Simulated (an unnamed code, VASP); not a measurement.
## LaCuNi4: VASP beside the unnamed code

One calculation is typed for both programs; each brings its own data sets. How far apart do they land? The cell is taken from a series of runs on this material, whose earlier steps may have relaxed, scaled, displaced or heated it; both programs get it as it stands.

Program: the unnamed code. Level of theory: plane waves, with VASP 6.6.1 beside it; BLYP with D3(BJ). Results are calculated unless marked as measured.

**1. Starting point**

It takes space group P-6m2 (No. 187, hexagonal). Conventional cell: a = 4.992 Å, b = 4.992 Å, c = 3.940 Å, α = 90.00°, β = 90.00°, γ = 120.00°. Nearest to La lie 15 Ni at 2.88 to 3.18 Å and 3 Cu at 2.88 Å. Nearest to Cu lie 9 Ni at 2.45 to 2.88 Å and 3 La at 2.88 Å. Nearest to Ni lie 6 Ni at 2.44 Å and 3 La at 2.88 Å and 3 Cu at 2.88 Å. Ni has 6 Ni at 2.44 to 2.51 Å and 2 Cu at 2.45 Å and 4 La at 3.18 Å nearest. Farther neighbours are not listed.

**2. The unnamed code: relaxation of cell and atoms, BLYP with D3(BJ)**

The unnamed code runs on its default PAW (the set named soft_2) files.

The relaxed volume is the usual yardstick between codes: in a stiff, nearly cubic crystal its relative difference is about their pressure difference at one cell divided by the bulk modulus.

input.yaml

```yaml
crystal:
  lattice:
    - [4.9923574773, 0.0, 0.0]
    - [-2.4961787386, 4.3235084001, 0.0]
    - [0.0, 0.0, 3.93971824]
  atoms:
    - { symbol: La, position: [0.66666667, 0.33333333, 0.0] }
    - { symbol: Cu, position: [0.0, 0.0, 0.0] }
    - { symbol: Ni, position: [0.33333333, 0.66666667, 0.0], spin: 2.0 }
    - { symbol: Ni, position: [0.66471697, 0.83235848, 0.5], spin: 2.0 }
    - { symbol: Ni, position: [0.16764152, 0.83235848, 0.5], spin: 2.0 }
    - { symbol: Ni, position: [0.16764152, 0.33528303, 0.5], spin: 2.0 }
kpoints:
  mp_grid: { grid: [9, 9, 8] }
hamiltonian:
  xc: blyp
  dispersion: d3bj
scf:
  occupations: { method: gaussian, width: 0.1 }
output:
  forces: true
  stress: true
  eigenvalues: true
  populations: true
magnetization:
  spin_polarized: true
relax:
  adjacent_minimum: "off"
  f_tol: 0.005
  max_steps: 60
  cell: { stress_tol: 0.03 }
```

Started as:

```sh
> dft run input.yaml --threads 8 --pin off --max-ram 16384MiB --backend cpu --events-out ev --progress --plain --runs-dir out
```

Numbers of over 12 decimals in the logs are rounded to 6 here.

The program printed:

```text
La: projections on atomic orbitals take those of the free atom [Kr 4d10] 4f0 5s2 5p6 5d1 6s2, of charge +0.00 (hamiltonian.pseudopotentials.projection_atoms); the dataset's partial waves leave at most 1.9e-5 of an orbital's norm unspanned inside its sphere
Engine: dft, x86_64-unknown-linux-gnu
Pseudopotentials: kind: paw
Pseudopotential: La, paw, valence charge 11, recommended cutoff 420 eV (normal), La.paw
Pseudopotential: Cu, paw, valence charge 19, recommended cutoff 420 eV (normal), Cu.paw
Pseudopotential: Ni, paw, valence charge 18, recommended cutoff 420 eV (normal), Ni.paw
Functional definition: BLYP
  parameter beta = 0.0042
  parameter a = 0.04918
  parameter b = 0.132
  parameter c = 0.2533
  parameter d = 0.349
  exchange = b88_x(beta = beta)
  correlation = lyp_c(a = a, b = b, c = c, d = d)
Crystal: 6 atoms, lattice volume = 85.037 Å³
Basis set: ecut = 420 eV, 1675 PW (Γ), exchange–correlation on 72×72×54 points (8 copies of the dense FFT grid, shifted against one another)
Bands: 66, of which v1, the nominal top of the filled ones, is band 51 counted from 1 (50 counted from 0)
Symmetry: 12 space group operations
Space group: P-6m2 (ITA 187), of the structure as read, at distance tolerance 4.4e-5 Å
Magnetic group: BNS 187.209 (UNI 1439), of the structure as read, at distance tolerance 4.4e-5 Å
k-points: 60 of 648 (time reversal used)
Non-local potential: La, projectors of the file, l = 0: 3, l = 1: 2, l = 2: 2, l = 3: 3
Non-local potential: Cu, projectors of the file, l = 0: 3, l = 1: 2, l = 2: 3, l = 3: 1
Non-local potential: Ni, projectors of the file, l = 0: 3, l = 1: 2, l = 2: 3, l = 3: 1
PAW form: soft (Blöchl's): semilocal exchange-correlation on the pseudo side does not see the compensation charge
PAW frozen core: La, regenerated for the run's functional, and the local potential with it (the file was generated under x = pbe(κ = 0.804, μ = 0.219515), c = pbe(β = 0.066725))
PAW frozen core: Cu, regenerated for the run's functional, and the local potential with it (the file was generated under x = pbe(κ = 0.804, μ = 0.219515), c = pbe(β = 0.066725))
PAW frozen core: Ni, regenerated for the run's functional, and the local potential with it (the file was generated under x = pbe(κ = 0.804, μ = 0.219515), c = pbe(β = 0.066725))
PAW one-centre angular grid: La, 590 points (default); XC on 64 Gauss nodes
PAW one-centre angular grid: Cu, 590 points (default); XC on 64 Gauss nodes
PAW one-centre angular grid: Ni, 590 points (default); XC on 64 Gauss nodes
Initial density: superposition of atomic densities (chi_scale 0.1, normalization cell, long waves kept (reshape's long-wave potential 0.00 eV rms))
Starting moments: Σ|m| = 8 μB on 4 of 6 sites
Initial wavefunctions: pseudopotential atomic-orbital guess
Functional: x = b88, c = lyp
SCF iter   1: F=—  HF=-36308.158708 eV  |F-HF|=—  |Δ(HF+E_count)|=         —  Δρ=3.05e-1 (↑2.91e-1 ↓3.05e-1)  dr2=2.80e2  dr2_m=2.39e0  M=4.772 μB ∫|m|=6.239 μB  β_m=0.30  ethr=3.10e-3  ⟨swp⟩=5.0  Hψ=23291  notcnv=0
Mixer restart at iter 1: flushing history
preconditioner: auto → Kerker (q_TF=auto, 2.812 Å⁻¹)  [metal: Δε(μ)=0.005 eV  Ē_g=5.822 eV  σ=0.100 eV  W_gap=0.03  n_scr=26 (ndim 8)  ℏωp=31.2 eV  f_vac=0.000  D(μ)=12.82/eV (n_scr^D=192)]
spin=Collinear: Kerker preconditioning applied to the charge; magnetization (m = ρ↑ − ρ↓) channel mixes plain (no charge-response kernel on spin).
SCF iter   2: F=—  HF=-36311.667750 eV  |F-HF|=—  |Δ(HF+E_count)|=    3.51e0  Δρ=1.44e-1 (↑1.40e-1 ↓1.44e-1)  dr2=3.00e1  dr2_m=2.46e0  M=3.882 μB ∫|m|=5.128 μB  β_m=0.26  ethr=3.10e-3  ⟨swp⟩=4.0  Hψ=27521  notcnv=0  defer=631
SCF iter   3: F=—  HF=-36300.630904 eV  |F-HF|=—  |Δ(HF+E_count)|=    1.10e1  Δρ=8.92e-2 (↑7.87e-2 ↓8.92e-2)  dr2=7.37e0  dr2_m=2.39e0  M=3.578 μB ∫|m|=4.809 μB  β_m=0.53  ethr=3.10e-3  ⟨swp⟩=3.1  Hψ=20259  notcnv=0  defer=959
SCF iter   4: F=—  HF=-36301.839693 eV  |F-HF|=—  |Δ(HF+E_count)|=    1.21e0  Δρ=6.73e-2 (↑3.87e-2 ↓6.73e-2)  dr2=1.20e0  dr2_m=2.11e0  M=2.420 μB ∫|m|=3.773 μB  β_m=0.77  ethr=3.10e-3  ⟨swp⟩=3.1  Hψ=17174  notcnv=0  defer=947
SCF iter   5: F=—  HF=-36304.174529 eV  |F-HF|=—  |Δ(HF+E_count)|=    2.33e0  Δρ=4.20e-2 (↑3.30e-2 ↓4.20e-2)  dr2=9.80e-1  dr2_m=8.97e-1  M=1.726 μB ∫|m|=2.842 μB  β_m=0.50  ethr=1.18e-3  ⟨swp⟩=3.0  Hψ=13120  notcnv=0  defer=968
SCF iter   6: F=—  HF=-36304.646852 eV  |F-HF|=—  |Δ(HF+E_count)|=   4.72e-1  Δρ=2.80e-2 (↑1.26e-2 ↓2.80e-2)  dr2=6.74e-1  dr2_m=2.23e-1  M=1.153 μB ∫|m|=1.904 μB  β_m=0.69  ethr=9.61e-4  ⟨swp⟩=2.9  Hψ=13037  notcnv=0  defer=1023
SCF iter   7: F=—  HF=-36304.704362 eV  |F-HF|=—  |Δ(HF+E_count)|=         —  Δρ=2.89e-2 (↑2.89e-2 ↓2.08e-2)  dr2=1.40e0  dr2_m=3.38e-2  M=0.606 μB ∫|m|=0.960 μB  β_m=0.69  ethr=6.61e-4  ⟨swp⟩=2.9  Hψ=13284  notcnv=0  defer=1020
Mixer restart at iter 7: flushing history
[...]
SCF iter   6: F=—  HF=-36304.669770 eV  |F-HF|=—  |Δ(HF+E_count)|=   2.30e-8  Δρ=1.43e-6 (↑1.43e-6 ↓1.32e-6)  dr2=7.36e-9  dr2_m=2.58e-11  M=0.484 μB ∫|m|=0.647 μB  β_m=0.73  ethr=9.55e-12  ⟨swp⟩=2.0  Hψ=10157  notcnv=0
SCF iter   7: F=—  HF=-36304.669770 eV  |F-HF|=—  |Δ(HF+E_count)|=   3.35e-8  Δρ=1.65e-6 (↑6.74e-7 ↓1.65e-6)  dr2=2.47e-9  dr2_m=8.88e-10  M=0.484 μB ∫|m|=0.647 μB  β_m=0.78  ethr=7.21e-12  ⟨swp⟩=2.5  Hψ=12727  notcnv=0
SCF iter   8: F=—  HF=-36304.669770 eV  |F-HF|=—  |Δ(HF+E_count)|=   2.97e-9  Δρ=1.31e-6 (↑6.66e-7 ↓1.31e-6)  dr2=6.29e-10  dr2_m=6.61e-10  M=0.484 μB ∫|m|=0.647 μB  β_m=0.74  ethr=2.43e-12  ⟨swp⟩=2.0  Hψ=11194  notcnv=0
SCF iter   9: F=—  HF=-36304.669770 eV  |F-HF|=—  |Δ(HF+E_count)|=  3.35e-10  Δρ=1.12e-6 (↑4.57e-7 ↓1.12e-6)  dr2=6.53e-10  dr2_m=3.71e-10  M=0.484 μB ∫|m|=0.647 μB  β_m=0.65  ethr=1.00e-12  ⟨swp⟩=2.0  Hψ=12243  notcnv=0
SCF iter  10: F=—  HF=-36304.669770 eV  |F-HF|=—  |Δ(HF+E_count)|=  7.28e-11  Δρ=6.32e-7 (↑1.65e-7 ↓6.32e-7)  dr2=2.09e-10  dr2_m=1.06e-10  M=0.484 μB ∫|m|=0.647 μB  β_m=0.83  ethr=1.00e-12  ⟨swp⟩=2.0  Hψ=9458  notcnv=0
SCF iter  11: F=—  HF=-36304.669770 eV  |F-HF|=—  |Δ(HF+E_count)|=  8.44e-10  Δρ=1.80e-7 (↑7.12e-8 ↓1.80e-7)  dr2=3.06e-11  dr2_m=3.00e-12  M=0.485 μB ∫|m|=0.647 μB  β_m=0.78  ethr=1.00e-12  ⟨swp⟩=2.0  Hψ=11177  notcnv=0
SCF iter  12: F=—  HF=-36304.669770 eV  |F-HF|=—  |Δ(HF+E_count)|=  5.82e-11  Δρ=1.14e-7 (↑7.22e-8 ↓1.14e-7)  dr2=2.38e-11  dr2_m=3.73e-13  M=0.485 μB ∫|m|=0.647 μB  β_m=0.66  ethr=1.00e-12  ⟨swp⟩=1.1  Hψ=7938  notcnv=0
SCF iter  13: F=—  HF=-36304.669770 eV  |F-HF|=—  |Δ(HF+E_count)|=  4.37e-11  Δρ=5.34e-8 (↑2.44e-8 ↓5.34e-8)  dr2=4.29e-12  dr2_m=1.84e-13  M=0.485 μB ∫|m|=0.647 μB  β_m=0.83  ethr=1.00e-12  ⟨swp⟩=1.0  Hψ=7920  notcnv=0
SCF iter  14: F=-36304.669770 eV  HF=-36304.669770 eV  |F-HF|=7.28e-12  |Δ(HF+E_count)|=  7.28e-12  Δρ=7.94e-8 (↑5.23e-8 ↓7.94e-8)  dr2=1.31e-11  dr2_m=1.59e-13  M=0.485 μB ∫|m|=0.647 μB  ethr=1.00e-12  ⟨swp⟩=4.0  Hψ=33444  notcnv=0
the starting moments were not kept: the SCF closed with an absolute magnetisation of 6.4e-1 μB, where they sum to 8 μB in size (4 sites). That is at most 0.1 of that sum.
SCF 5 converged in 14 iterations: F = -36304.669770 eV  dr2 = 1.31e-11
relax step   5: F+E_penalty+E_count = -36304.66977028 eV  Δ(F+E_penalty+E_count) = +2.204e-4 eV  max|allowed force component| = 7.820e-5 eV/Å  Δτ_max = 0.0000 Å  P = +0.004 GPa  Ω = 84.279 Å³  stress off target by 1.55e-2 GPa  SCF on the basis re-selected at this cell (its energy is not comparable with the rows above)  (14 SCF iters)
basis re-selected at this cell: Δ(F+E_penalty+E_count) = +2.204e-4 eV, ΔP = -0.002 GPa vs the last step (what re-selecting the basis moved, of the pressure what is left beyond the Pulay correction that the steps carried, after the strain that the cell walked since its last selection, with what the two solves' SCF thresholds leave and, on support functions, any second-order correction that the steps lacked; it is no m [...]
SCF converged after 14 iterations
Magnetization: 0.4845 μB (51.2423 up, 50.7577 down)
Absolute magnetization: 0.6475 μB (∫|ρ↑−ρ↓|, with the PAW one-centre terms)
Spin contamination: 0.0104 ħ² per cell (⟨S²⟩ above its minimum at these occupations)
Per-site moments (μB) at R_I (Å): [(-0.016815, 1.183552), (0.00826234, 1.007272), (0.130419, 1.003398), (0.140193, 1.003398), (0.140193, 1.003398), (0.140193, 1.003398)]
Free energy (F): -36304.669770 eV
Harris-Foulkes:  -36304.669770 eV  (|F-HF|=7.28e-12)
Internal energy: -36304.638669 eV  (E = F + TS)
E sigma→0 (E₀):  -36304.654220 eV
Entropy (-TS):   -0.031101 eV (-5.184 meV/atom)
Fermi energy:    17.003245 eV
--- Per-component energies (eV) ---
  E_band       = -1527.377224
  E_kinetic    = 1639.030082
  E_local      = -21827.322522  (includes V_loc(G=0)·N_el)
  E_nonlocal   = 3008.623316
  E_hartree    = 9482.527752
  E_xc         = -561.224365
  E_vxc        = -690.916369  (∫ρ·V_xc dr)
  E_paw        = -13681.569052  (= ΣΔE_a)
  E_vpaw       = -2621.849821  (= ΣTr[D̂ρ^β])
  E_aug_tail   = 0.002096  (compensation charges beyond the density's cutoff)
  E_ewald      = -14358.071284
  E_disp       = -6.738360  (pairwise vdW)
  E_core_change = 0.103668  (= ΣΔE_core)
  E_smearing   = -0.031101  (= −TS)
  E_closure    = -0.000000  (closes the sum)
  Σ components = -36304.669770   (vs F -36304.669770, Δ=0.00e0)
--- Forces (eV/Å), atoms counted from 1 ---
  atom   1  La     0.00000000    -0.00000000     0.00000000
  atom   2  Cu    -0.00000000    -0.00000000     0.00000000
  atom   3  Ni    -0.00000000     0.00000000     0.00000000
  atom   4  Ni     0.00006773     0.00003910     0.00000000
  atom   5  Ni    -0.00006773     0.00003910     0.00000000
  atom   6  Ni    -0.00000000    -0.00007820     0.00000000
  max |Σ_I F_I| component: 2.78e-17 eV/Å
--- Stress (GPa, compression-positive) ---
       -0.001105       0.000000       0.000000
       -0.000000      -0.001105       0.000000
        0.000000       0.000000       0.015484
  P = ⅓ Tr σ = 0.0044 GPa (0.044 kbar)
--- Band table (eV; the first three rows and the last of 120) ---
  k-point 0 ↑: bands = [... 47 lower, 16.8326, 16.8326, 17.0610, 17.1067, 18.2997, 18.2997, 18.4175, 18.9363, ... 11 higher]
  k-point 1 ↑: bands = [... 47 lower, 16.6906, 16.6906, 17.0611, 17.1401, 17.6356, 18.1973, 18.1973, 18.8858, ... 11 higher]
  k-point 2 ↑: bands = [... 47 lower, 16.3487, 16.3625, 16.3625, 17.0612, 17.2990, 17.8748, 17.8748, 18.3182, ... 11 higher]
  k-point 59 ↓: bands = [... 47 lower, 16.0550, 16.3606, 16.5519, 16.9090, 17.5902, 17.6002, 17.9236, 19.1757, ... 11 higher]
--- Relaxed structure (4 steps of the walk, 4 accepted, 1 SCFs on fresh bases) ---
  F+E_penalty+E_count = -36304.66977028 eV   max|allowed force component| = 7.820e-5 eV/Å   (the final SCF, on the basis selected at the relaxed cell)
  cell:  # Å, volume = 84.2789 Å³
    - [4.969630, -2.8736223537570014e-11, 0.0]
    - [-2.484815, 4.303826, 0.0]
    - [0.0, 0.0, 3.940397]
  atoms:
    - { symbol: La, position: [0.666667, 0.333333, 0.0] }
    - { symbol: Cu, position: [-3.1353983082705985e-17, -1.2336595129970779e-17, 0.0] }
    - { symbol: Ni, position: [0.333333, 0.666667, 0.0] }
    - { symbol: Ni, position: [0.664813, 0.832407, 0.500000] }
    - { symbol: Ni, position: [0.167593, 0.832407, 0.500000] }
    - { symbol: Ni, position: [0.167593, 0.335187, 0.500000] }
--- Löwdin populations: 6 sites ---
  site symbol       q [e]    m [muB]
     0     La     11.3797    -0.0476
     1     Cu     18.6364     0.0096
     2     Ni     17.7573     0.1306
     3     Ni     17.8052     0.1374
     4     Ni     17.8052     0.1374
     5     Ni     17.8052     0.1374
  spilling = 0.007951 (of n_electrons = 102.000000)
```

It took 82 s on 8 threads of Intel Xeon at 2.70GHz, shared host; peak memory 1 GiB.

[end of part 1 of 2]

[Lines on the potential files, build, host, timing and source positions are cut from VASP's logs without a mark.]

[Logs are printed without paths, hosts, clocks, repeated set-up lines and the standing remarks that a program may print on its own settings, such as how far it seeks lower states.]

[Hosts, paths, dates, database ids (printed as entryN), source tags and the programs' standing remarks are cut or masked in the printed files.]

[VASP runs that did not converge can be left out without a line of their own.]
